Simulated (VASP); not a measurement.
# SnS (Fm-3m) in VASP: a series of runs, part 2 of 2

VASP 6.6.1. Earlier steps stand in the parts before.

**6. Single point, PBE, spin-orbit coupling, no magnetisation**

INCAR reads:

```
SYSTEM = SnS
  PREC = Accurate
  ENCUT = 400
  EDIFF = 1E-7
  ISMEAR = 0
  SIGMA = 0.02
  LREAL = .False.
  LASPH = .True.
  NELM = 100
  ALGO = Normal
  ISIF = 2
  LWAVE = .False.
  LCHARG = .False.
  MAGMOM = 0 0 0 0 0 0
  LORBIT = 11
  LSORBIT = .True.
  GGA_COMPAT = .False.
  GGA = PE
  NBANDS = 36
```

KPOINTS reads:

```
Automatic mesh
0
Gamma
  4 4 4
  0 0 0
```

POSCAR reads:

```
SnS
1.0
    0.0000000000      2.9000000000      2.9000000000
    2.9000000000      0.0000000000      2.9000000000
    2.9000000000      2.9000000000      0.0000000000
Sn S
1 1
Direct
    0.5000000000      0.5000000000      0.5000000000
    0.0000000000      0.0000000000      0.0000000000
```

Potentials or basis: VASP PAW PBE potentials, release 64 (Sn_d, S).

The run is started by

```sh
$ cat potpaw_PBE.64/Sn_d/POTCAR potpaw_PBE.64/S/POTCAR > POTCAR
$ mpirun -np 1 vasp_ncl > vasp.out
```

OUTCAR:

```text
SYSTEM = SnS
   PREC = Accurate
   ENCUT = 400
   EDIFF = 1E-7
   ISMEAR = 0
   LREAL = .False.
   LASPH = .True.
   NELM = 100
   ISIF = 2
   LORBIT = 11
   LSORBIT = .True.
   GGA = PE

 Found      8 irreducible k-points:

 Following reciprocal coordinates:
            Coordinates               Weight
  0.000000  0.000000  0.000000      1.000000
  0.250000  0.000000  0.000000      8.000000
  0.500000  0.000000  0.000000      4.000000
  0.250000  0.250000  0.000000      6.000000
  0.500000  0.250000  0.000000     24.000000
 -0.250000  0.250000  0.000000     12.000000
   k-points           NKPTS =      8   k-points in BZ     NKDIM =      8   number of bands    NBANDS=     36
   number of dos      NEDOS =    301   number of ions     NIONS =      2
   total plane-waves  NPLWV =  21952
   dimension x,y,z NGX =    28 NGY =   28 NGZ =   28
   dimension x,y,z NGXF=    56 NGYF=   56 NGZF=   56
   ions per type =               1   1
   NGX,Y,Z   is equivalent  to a cutoff of  11.35, 11.35, 11.35 a.u.
   NGXF,Y,Z  is equivalent  to a cutoff of  22.70, 22.70, 22.70 a.u.
 SYSTEM =  SnS
   PREC   = accura    normal or accurate (medium, high low for compatibility)
   ISTART =      0    job   : 0-new  1-cont  2-samecut
   ICHARG =      2    charge: 1-file 2-atom 10-const
   ISPIN  =      1    spin polarized calculation?
   LNONCOLLINEAR =      T non collinear calculations
   LSORBIT =      T    spin-orbit coupling
   LASPH  =      T    aspherical Exc in radial PAW
   ENCUT  =  400.0 eV  29.40 Ry    5.42 a.u.   6.69  6.69  6.69*2*pi/ulx,y,z
   NELM   =    100;   NELMIN=  2; NELMDL= -5     # of ELM steps
   EDIFF  = 0.1E-06   stopping-criterion for ELM
   LREAL  =      F    real-space projection
   EDIFFG = 0.1E-05   stopping-criterion for IOM
   NSW    =      0    number of steps for IOM
   IBRION =     -1    ionic relax: 0-MD 1-quasi-New 2-CG
   NFREE  =      0    steps in history (QN), initial steepest desc. (CG)
   ISIF   =      2    stress and relaxation
   ISYM   =      2    0-nonsym 1-usesym 2-fastsym
   POTIM  = 0.5000    time-step for ionic-motion
[... 287 lines left out ...]
      0.00000      0.00000      0.00000        -0.000000     -0.000000     -0.000000
 -----------------------------------------------------------------------------------
    total drift:                                0.000000      0.000000      0.000000

  FREE ENERGIE OF THE ION-ELECTRON SYSTEM (eV)
  ---------------------------------------------------
  free  energy   TOTEN  =        -8.8626651262 eV

  energy  without entropy=       -8.8626651262  energy(sigma->0) =       -8.86266513

 Spin-Orbit-Coupling matrix elements

 Ion:    1  E_soc:     -0.0872610
 l=   1
     0.0000000    -0.0084665    -0.0084665
    -0.0084665     0.0000000    -0.0084665
    -0.0084665    -0.0084665     0.0000000
 l=   2
     0.0000000    -0.0012242     0.0000000    -0.0012242    -0.0048529
    -0.0012242     0.0000000    -0.0036397    -0.0012242    -0.0012132
     0.0000000    -0.0036397     0.0000000    -0.0036397     0.0000000
    -0.0012242    -0.0012242    -0.0036397     0.0000000    -0.0012132
    -0.0048529    -0.0012132     0.0000000    -0.0012132     0.0000000
 l=   3
     0.0000000     0.0000000     0.0000000     0.0000000     0.0000000     0.0000000     0.0000000
     0.0000000     0.0000000     0.0000000     0.0000000     0.0000000     0.0000000     0.0000000
     0.0000000     0.0000000     0.0000000     0.0000000     0.0000000     0.0000000     0.0000000
     0.0000000     0.0000000     0.0000000     0.0000000     0.0000000     0.0000000     0.0000000
     0.0000000     0.0000000     0.0000000     0.0000000     0.0000000     0.0000000     0.0000000
     0.0000000     0.0000000     0.0000000     0.0000000     0.0000000     0.0000000     0.0000000
     0.0000000     0.0000000     0.0000000     0.0000000     0.0000000     0.0000000     0.0000000

 Ion:    2  E_soc:     -0.0022812
 l=   1
     0.0000000    -0.0003802    -0.0003802
    -0.0003802     0.0000000    -0.0003802
    -0.0003802    -0.0003802     0.0000000
 l=   2
     0.0000000     0.0000000     0.0000000     0.0000000     0.0000000
     0.0000000     0.0000000     0.0000000     0.0000000     0.0000000
     0.0000000     0.0000000     0.0000000     0.0000000     0.0000000
     0.0000000     0.0000000     0.0000000     0.0000000     0.0000000
     0.0000000     0.0000000     0.0000000     0.0000000     0.0000000
 l=   3
     0.0000000     0.0000000     0.0000000     0.0000000     0.0000000     0.0000000     0.0000000
     0.0000000     0.0000000     0.0000000     0.0000000     0.0000000     0.0000000     0.0000000
     0.0000000     0.0000000     0.0000000     0.0000000     0.0000000     0.0000000     0.0000000
     0.0000000     0.0000000     0.0000000     0.0000000     0.0000000     0.0000000     0.0000000
     0.0000000     0.0000000     0.0000000     0.0000000     0.0000000     0.0000000     0.0000000
     0.0000000     0.0000000     0.0000000     0.0000000     0.0000000     0.0000000     0.0000000
     0.0000000     0.0000000     0.0000000     0.0000000     0.0000000     0.0000000     0.0000000

 total charge

# of ion       s       p       d       tot
------------------------------------------
    1        1.375   0.659   9.997  12.031
    2        1.375   2.279   0.000   3.653
--------------------------------------------------
tot          2.749   2.938   9.997  15.684

 magnetization (x)

# of ion       s       p       d       tot
------------------------------------------
    1        0.000  -0.000   0.000   0.000
    2       -0.000  -0.000   0.000  -0.000
--------------------------------------------------
tot         -0.000  -0.000   0.000  -0.000

 magnetization (y)

# of ion       s       p       d       tot
------------------------------------------
    1       -0.000   0.000  -0.000  -0.000
    2        0.000  -0.000   0.000  -0.000
--------------------------------------------------
tot         -0.000  -0.000  -0.000  -0.000

 magnetization (z)

# of ion       s       p       d       tot
------------------------------------------
    1       -0.000   0.000  -0.000  -0.000
    2        0.000   0.000   0.000   0.000
--------------------------------------------------
tot         -0.000   0.000  -0.000  -0.000
```

Wall time 20 s (1 thread of Intel Xeon Platinum 8488C (Sapphire Rapids), shared host); peak memory 0.24 GiB.

These settings aren't checked as converged: the numbers below hold their error.

What came out:

```
Free energy                                           : -8.8627 eV
Pressure                                              : -0.3 GPa
Valence electrons inside the program's atomic spheres : Sn 12.03; S 3.65
```

Caveat: the k mesh is coarse (spacing up to 0.47 Å⁻¹), so the values aren't converged.
